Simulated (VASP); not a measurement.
# Mg16HO15 (a cell with a defect) in VASP: settings compared, part 3 of 3

VASP 6.6.1. The steps go on from the part before.

### Step 5. Single point, r2SCAN, collinear spin

The input, POSCAR:

```
Mg16HO15
1.0
   -4.2543812303      4.2543812303      4.2543812303
    4.2543812303     -4.2543812303      4.2543812303
    4.2543812303      4.2543812303     -4.2543812303
Mg O H
16 15 1
Direct
   -0.0024800243      0.0008301317     -0.0002046475
   -0.0025496340      0.2496376690      0.7508331386
   -0.0020493252      0.5005422703      0.4994674572
   -0.0025739497      0.7519355920      0.2486872108
    0.2482686819      0.0027632959      0.7503228250
    0.2393653836      0.2500382174      0.4995286856
    0.2392680275      0.5005480312      0.2489299232
    0.2482360326      0.7513586818      0.0016905504
    0.4972627837      0.0002926356      0.4994928840
    0.5035045980      0.2459803966      0.2449536426
    0.4972185880      0.5005011938     -0.0008272870
    0.4897904213      0.7511719239      0.7501148495
    0.7461202450     -0.0017121008      0.2481940624
    0.7461458431      0.2492408106     -0.0027089122
    0.7579244810      0.5005700463      0.7539586740
    0.7577615551      0.7549080315      0.4994680157
   -0.0024164358      0.0015097339      0.4994809382
   -0.0156270327      0.2419276600      0.2408635871
   -0.0024006334      0.5005751859      0.0004835387
    0.0059259832      0.7568697943      0.7558149337
    0.2505580856      0.0056041274      0.2517030021
    0.2505533966      0.2527702259      0.0045184932
    0.2429354529      0.5006192138      0.7582584989
    0.2428836244      0.7592799907      0.4995543828
    0.4966177937     -0.0004208729     -0.0014459501
    0.4982872403      0.2533600472      0.7472192841
    0.4983459698      0.7483132578      0.2523861137
    0.7455416527     -0.0044619993      0.7467483876
    0.7497273033      0.2441118490      0.4994938695
    0.7497272402      0.5005051808      0.2430731742
    0.7455160779      0.7477631591     -0.0055126892
    0.5803705579      0.5001455747      0.4993141943
```

The input, INCAR.step1:

```
PREC = Accurate ; ENCUT = 520
ISMEAR = -1 ; SIGMA = 0.01
LREAL = Auto ; LASPH = T
NELM = 150 ; ISPIN = 2
MAGMOM = 0 0 0 0 0 0.03 0.03 0 0 0 0 0.03 0 0 0 0 0 0.05 0 0.01 0 0 0.05 0.05 0 0 0 0 0.01 0.01 0 0.09 ; NUPDOWN = 1.0
NBANDS = 88 ; GGA = PE
ALGO = Normal ; EDIFF = 1E-4
LWAVE = T ; LCHARG = F
```

The input, INCAR.step2:

```
PREC = Accurate ; ENCUT = 520
EDIFF = 1E-6 ; ISMEAR = -1
SIGMA = 0.01 ; LREAL = Auto
LASPH = T ; NELM = 150
ALGO = Normal ; ISIF = 2
LWAVE = F ; LCHARG = F
ISPIN = 2 ; MAGMOM = 0 0 0 0 0 0.03 0.03 0 0 0 0 0.03 0 0 0 0 0 0.05 0 0.01 0 0 0.05 0.05 0 0 0 0 0.01 0.01 0 0.09
LORBIT = 11 ; NUPDOWN = 1.0
METAGGA = R2SCAN ; LMIXTAU = T
NBANDS = 88 ; ISTART = 1
```

The input, KPOINTS:

```
Automatic mesh
0
Gamma
  1 1 1
  0.25 0.25 0.25
```

Potentials or basis: VASP PAW PBE potentials, release 64 (Mg, O, H).

Started as:

```console
cat potpaw_PBE.64/Mg/POTCAR potpaw_PBE.64/O/POTCAR potpaw_PBE.64/H/POTCAR > POTCAR
cp INCAR.step1 INCAR
mpirun -np 1 vasp_std > vasp.out
cp INCAR.step2 INCAR
mpirun -np 1 vasp_std > vasp.out
```

OUTCAR:

```text
PREC = Accurate
   ENCUT = 520
   EDIFF = 1E-6
   ISMEAR = -1
   LREAL = Auto
   LASPH = T
   NELM = 150
   ISIF = 2
   ISPIN = 2
   LORBIT = 11
   NUPDOWN = 1.0
   METAGGA = R2SCAN
   ISTART = 1

 ion  position               nearest neighbor table
   1  0.998  0.001  1.000-  18 2.11  20 2.11  28 2.13  31 2.13  21 2.13  22 2.13   2 2.99   4 2.99
                            14 3.01  13 3.01   7 3.01   6 3.01   8 3.01   5 3.01  15 3.01  16 3.01
   2  0.997  0.250  0.751-  23 2.08  29 2.10  17 2.13  19 2.13  28 2.14  22 2.14  15 2.95   6 2.97
                            16 2.98   5 2.99   1 2.99  14 2.99   7 3.00  11 3.01   9 3.01   8 3.02
   3  0.998  0.501  0.499-  24 2.14  18 2.14  23 2.14  30 2.15  29 2.15  20 2.15  12 2.96   7 2.96
                             6 2.96  10 2.98  15 2.98  16 2.98   4 3.02  14 3.02   5 3.02   8 3.02
   4  0.997  0.752  0.249-  24 2.08  30 2.10  19 2.13  17 2.13  31 2.14  21 2.14  16 2.95   7 2.97
                            15 2.98  13 2.99   1 2.99   8 3.00   6 3.00   9 3.01  11 3.01   5 3.02
   5  0.248  0.003  0.750-  24 2.08  20 2.10  25 2.13  17 2.13  22 2.14  26 2.14  16 2.95  12 2.97
                            10 2.98   2 2.99  11 2.99  14 3.00   6 3.00   9 3.01   1 3.01   4 3.02
[... 449 lines left out ...]
  energy-cutoff  :      520.00
  volume of cell :      308.01
      direct lattice vectors                 reciprocal lattice vectors
    -4.254381230  4.254381230  4.254381230     0.000000000  0.117525904  0.117525904
     4.254381230 -4.254381230  4.254381230     0.117525904  0.000000000  0.117525904
     4.254381230  4.254381230 -4.254381230     0.117525904  0.117525904  0.000000000

 POSITION                                       TOTAL-FORCE (eV/Angst)
 -----------------------------------------------------------------------------------
      0.01321      8.49381     -0.00615         0.010364     -0.003394     -0.002966
      0.01285      6.37581      2.11126         0.006297     -0.013346      0.026787
      0.00876      4.24109      4.25024        -0.018980      0.021121      0.018877
      0.01360      2.10242      6.38444         0.002100      0.025446     -0.008142
      2.14769      4.23663     -2.12417        -0.026132     -0.002679     -0.012287
      2.17059      2.07978     -0.04308         0.028795     -0.030095     -0.086221
[... 24 lines left out ...]
      4.24049      4.22137      2.12205         0.005536      0.012442     -0.002286
      1.78297      2.46558      2.47265        -0.070588      0.069037      0.073840
 -----------------------------------------------------------------------------------
    total drift:                               -0.010783      0.006705      0.001196

  FREE ENERGIE OF THE ION-ELECTRON SYSTEM (eV)
  ---------------------------------------------------
  free  energy   TOTEN  =      -247.4070808770 eV

  energy  without entropy=     -247.4070808770  energy(sigma->0) =     -247.40708088

 total charge

# of ion       s       p       d       tot
------------------------------------------
    1        0.136   0.166   0.069   0.372
    2        0.138   0.169   0.071   0.377
    3        0.134   0.158   0.065   0.356
    4        0.138   0.169   0.071   0.377
    5        0.138   0.169   0.071   0.377
    6        0.149   0.161   0.061   0.370
[... 24 lines left out ...]
   31        1.545   3.563   0.000   5.108
   32        0.599   0.008   0.000   0.608
--------------------------------------------------
tot         26.027  56.214   1.083  83.324

 magnetization (x)

# of ion       s       p       d       tot
------------------------------------------
    1        0.000   0.000   0.000   0.000
    2        0.000   0.001   0.000   0.002
    3        0.001  -0.000  -0.000   0.000
    4        0.000   0.001   0.000   0.002
    5        0.000   0.001   0.000   0.002
    6        0.023   0.018   0.005   0.046
[... 24 lines left out ...]
   31        0.001   0.003   0.000   0.004
   32        0.037   0.005   0.000   0.042
--------------------------------------------------
tot          0.156   0.225   0.020   0.402
```

OSZICAR.step1:

```text
N       E                     dE             d eps       ncg     rms          rms(c)
DAV:   1     0.664837223034E+03    0.66484E+03   -0.59279E+04   352   0.126E+03
DAV:   2    -0.150785597061E+03   -0.81562E+03   -0.79334E+03   424   0.281E+02
DAV:   3    -0.204701242515E+03   -0.53916E+02   -0.53550E+02   432   0.744E+01
DAV:   4    -0.205203683521E+03   -0.50244E+00   -0.50092E+00   400   0.784E+00
DAV:   5    -0.205207696854E+03   -0.40133E-02   -0.40088E-02   432   0.665E-01    0.284E+01
DAV:   6    -0.181442008917E+03    0.23766E+02   -0.95392E+01   400   0.320E+01    0.902E+00
DAV:   7    -0.181270987521E+03    0.17102E+00   -0.19643E+00   400   0.511E+00    0.561E+00
DAV:   8    -0.181126015935E+03    0.14497E+00   -0.82361E-01   408   0.425E+00    0.136E+00
DAV:   9    -0.181108726510E+03    0.17289E-01   -0.96604E-02   392   0.108E+00    0.496E-01
DAV:  10    -0.181108109607E+03    0.61690E-03   -0.26608E-02   432   0.509E-01    0.225E-01
DAV:  11    -0.181108639774E+03   -0.53017E-03   -0.16371E-03   400   0.153E-01    0.694E-02
DAV:  12    -0.181108708200E+03   -0.68425E-04   -0.27162E-04   352   0.640E-02
   1 F= -.18110871E+03 E0= -.18110871E+03  d E =-.303836E-12  mag=     0.9999
```

Run time: 3.6 min. Hardware: 1 thread of Intel Xeon 6975P-C (Granite Rapids), shared host; peak memory 0.65 GiB.

Results:

```yaml
Free_energy: -247.4071 eV
Pressure: -3.5 GPa
Largest_force: 0.123 eV/Å
Net_moment: 1.00 μB per cell
Site_moments: Mg +0.00, +0.05, +0.01 (each value once); O +0.00, +0.04, +0.01 (each value once); H +0.04 μB
Valence_electrons_inside_the_program's_atomic_spheres: Mg 0.37, 0.38, 0.36 (each value once); O 5.13, 5.12, 5.11 (each value once); H 0.61
```

Forces on the atoms (eV/Å):
```
Mg   0.010 -0.003 -0.003
Mg   0.006 -0.013  0.027
Mg  -0.019  0.021  0.019
Mg   0.002  0.025 -0.008
Mg  -0.026 -0.003 -0.012
Mg   0.029 -0.030 -0.086
Mg   0.030 -0.087 -0.027
Mg  -0.025 -0.011 -0.004
Mg   0.004 -0.003 -0.014
Mg  -0.070  0.009  0.007
Mg   0.006 -0.009 -0.002
Mg   0.087 -0.027 -0.028
Mg   0.010 -0.005  0.029
Mg   0.009  0.026 -0.006
Mg  -0.011  0.072  0.007
Mg  -0.010  0.013  0.077
O    0.002 -0.001 -0.007
O   -0.016 -0.049 -0.053
O   -0.001 -0.007  0.000
O   -0.015  0.016  0.013
O   -0.012 -0.001 -0.008
O   -0.012 -0.005 -0.003
O    0.044  0.016 -0.052
O    0.048 -0.050  0.021
O    0.004 -0.001  0.001
O    0.002  0.014 -0.005
O    0.000 -0.010  0.013
O    0.007 -0.005  0.012
O   -0.013  0.014  0.012
O   -0.006  0.015  0.008
O    0.006  0.012 -0.002
H   -0.071  0.069  0.074
```

Caveat: the k points lie up to 1.04 Å⁻¹ apart; the PAW data sets were made with another functional, which shifts forces and pressure a little; the total moment is fixed, so each spin has its own Fermi level.

### Step 6. Single point, HSE06

The input, POSCAR:

```
Mg16HO15
1.0
   -4.2543812303      4.2543812303      4.2543812303
    4.2543812303     -4.2543812303      4.2543812303
    4.2543812303      4.2543812303     -4.2543812303
Mg O H
16 15 1
Direct
    0.0022926352     -0.0035833829      0.0030153614
    0.0026984959      0.2469305959      0.7520205146
   -0.0034602417      0.4935437480      0.5001510073
   -0.0038782037      0.7436262756      0.2487334277
    0.2475490943     -0.0049314873      0.7515671679
    0.2562054362      0.2411977687      0.5001398888
    0.2483596590      0.4952828366      0.2490722417
    0.2480083795      0.7436377138     -0.0031464145
    0.4993689219     -0.0214976548      0.5000750875
    0.4994064544      0.2412517357      0.2569581168
    0.4994296909      0.4935710212     -0.0027123514
    0.4994429056      0.7463937789      0.7511861826
    0.7508272342     -0.0049373859      0.2482717586
    0.7512831082      0.2469379876      0.0034278596
    0.7426038092      0.4843984140      0.7433398822
    0.7504580221      0.7463894400      0.5001556525
   -0.0018005596     -0.0042663845      0.5001442759
    0.0006925265      0.2469196611      0.2534193316
    0.0006421865      0.4969429359      0.0013676680
   -0.0018533504      0.7456463723      0.7521376098
    0.2427225149     -0.0201460546      0.2434473878
    0.2526830579      0.2469099702      0.0014091493
    0.2474502660      0.4936631356      0.7468260869
    0.2230607531      0.7457954923      0.5001557653
    0.4994163297     -0.0042720585     -0.0010761590
    0.4994071231      0.2365384753      0.7568174399
    0.4994296918      0.7458124840      0.2238128662
    0.7757775054      0.0221282761      0.7765055931
    0.7560892648      0.2365570266      0.5001328286
    0.7461176528      0.4936521362      0.2481809697
    0.7514159320      0.7456679997     -0.0011242958
    0.4993944265      0.6983614976      0.5001224003
```

The input, INCAR.step1:

```
SYSTEM = Mg16HO15
ALGO = Normal
EDIFF = 1E-5
ENCUT = 520
GGA = PE
ISIF = 2
ISMEAR = -1
LASPH = .True.
LREAL = Auto
LWAVE = .True.
NBANDS = 84
NELECT = 124.0
NELM = 100
PREC = Accurate
SIGMA = 0.01
```

The input, INCAR.step2:

```
SYSTEM = Mg16HO15
ALGO = Normal
EDIFF = 1E-7
ENCUT = 520
GGA = PE
HFSCREEN = 0.2079
ISIF = 2
ISMEAR = -1
ISTART = 1
LASPH = .True.
LCHARG = .True.
LELF = .True.
LHFCALC = .True.
LREAL = Auto
LVHAR = .True.
LWAVE = .False.
NBANDS = 84
NELECT = 124.0
NELM = 100
PREC = Accurate
PRECFOCK = Fast
SIGMA = 0.01
```

KPOINTS is that of step 5.

Potentials or basis: VASP PAW PBE potentials, release 64 (Mg, O, H).

Started as:

```console
cat potpaw_PBE.64/Mg/POTCAR potpaw_PBE.64/O/POTCAR potpaw_PBE.64/H/POTCAR > POTCAR
cp INCAR.step1 INCAR
mpirun -np 1 vasp_std > vasp.out
cp INCAR.step2 INCAR
mpirun -np 1 vasp_std > vasp.out
```

It took 3.7 min on 1 thread of Intel Xeon 6975P-C (Granite Rapids), shared host; peak memory 0.55 GiB.

The run converged. Its results:

- Free energy: -208.5569 eV
- Largest force: 0.101 eV/Å

Forces in eV/Å, atoms in the order of the input:
```
Mg  -0.002 -0.028 -0.002
Mg   0.003 -0.012 -0.030
Mg  -0.002  0.002  0.029
Mg   0.005  0.030  0.012
Mg  -0.031 -0.004  0.010
Mg  -0.012  0.012 -0.097
Mg   0.012 -0.066  0.009
Mg   0.011  0.029  0.006
Mg  -0.010  0.013 -0.013
Mg  -0.100  0.014 -0.013
Mg   0.027  0.001 -0.001
Mg   0.067 -0.011  0.009
Mg   0.011 -0.005 -0.029
Mg  -0.031 -0.010  0.003
Mg  -0.013  0.097 -0.011
Mg   0.010 -0.009  0.066
O   -0.001  0.001 -0.006
O   -0.005 -0.014 -0.004
O   -0.001  0.005 -0.002
O   -0.005  0.004  0.012
O   -0.022 -0.016 -0.023
O   -0.004 -0.013 -0.003
O    0.017  0.008 -0.008
O    0.037 -0.038 -0.020
O   -0.005  0.001 -0.001
O    0.017  0.022 -0.022
O   -0.021 -0.040  0.037
O    0.038  0.018  0.038
O   -0.024  0.026  0.016
O   -0.007  0.003  0.016
O    0.011  0.006 -0.006
H    0.027 -0.027  0.027
```

Levels at points of the mesh, in eV from the Fermi level:
```
           k point  band 58  band 59  band 60  band 61  band 62  band 63  band 64  band 65  band 66  band 67
(0.25, 0.25, 0.25)    -5.18    -5.13    -5.13    -3.84    -0.28     2.93     2.93     3.94     4.78     4.78
```

Caveat: the k points lie up to 1.04 Å⁻¹ apart; the cell carries a net charge on a neutralising background, which shifts energy and pressure; the cell is charged against a uniform background, so pressure and absolute levels hang on convention; the PAW data sets were made with another functional, which shifts forces and pressure a little.

### Step 7. Single point, PBE

The input, INCAR:

```
SYSTEM = Mg16HO15
PREC = Accurate
ENCUT = 520
EDIFF = 1E-7
ISMEAR = -1
SIGMA = 0.01
LREAL = Auto
LASPH = .TRUE.
NELM = 60
ALGO = Normal
ISIF = 2
LWAVE = .FALSE.
LCHARG = .FALSE.
GGA = PE
NELECT = 124.0
NBANDS = 84
```

The input, KPOINTS:

```
Automatic mesh
0
Gamma
  2 2 2
  0.5 0.5 0.5
```

POSCAR is that of step 6.

Started as:

```console
cat potpaw_PBE.64/Mg/POTCAR potpaw_PBE.64/O/POTCAR potpaw_PBE.64/H/POTCAR > POTCAR
mpirun -np 1 vasp_std > vasp.out
```

It took 9.4 min on 1 thread of Intel Xeon 8259CL, shared host; peak memory 0.45 GiB.

It converged, with:

| Quantity | Value |
| --- | --- |
| Free energy | -173.5592 eV |
| Largest force | 0.081 eV/Å |

Forces in eV/Å, atoms in the order of the input:
```
Mg   0.004 -0.001  0.003
Mg  -0.002  0.000 -0.004
Mg   0.004 -0.004  0.002
Mg   0.000  0.004  0.000
Mg  -0.005  0.001 -0.001
Mg   0.000  0.000 -0.060
Mg   0.007 -0.053  0.004
Mg  -0.001  0.003  0.000
Mg   0.007 -0.003  0.004
Mg  -0.063  0.002 -0.001
Mg   0.001 -0.005  0.004
Mg   0.054 -0.005  0.003
Mg  -0.001  0.001 -0.003
Mg  -0.005  0.002 -0.002
Mg  -0.001  0.060  0.001
Mg   0.005 -0.004  0.054
O   -0.007  0.007  0.000
O   -0.012  0.021  0.041
O   -0.008 -0.001 -0.009
O   -0.012 -0.040 -0.022
O    0.031  0.037  0.030
O    0.041  0.021 -0.010
O   -0.018  0.015  0.037
O   -0.028  0.027  0.069
O    0.002  0.008 -0.008
O   -0.036 -0.031  0.030
O    0.067  0.026 -0.028
O   -0.027 -0.071 -0.028
O    0.029 -0.026 -0.036
O    0.038  0.011 -0.019
O   -0.023 -0.039 -0.013
H   -0.037  0.037 -0.038
```

Levels at points of the mesh, in eV from the Fermi level:
```csv
k point,band 58,band 59,band 60,band 61,band 62,band 63,band 64,band 65,band 66,band 67
"(0.25, 0.25, 0.25)",-4.41,-4.35,-4.35,-3.30,-0.30,1.98,1.98,2.92,3.72,3.73
```

Caveat: the cell carries a net charge on a neutralising background, which shifts energy and pressure; the cell is charged against a uniform background, so pressure and absolute levels hang on convention.
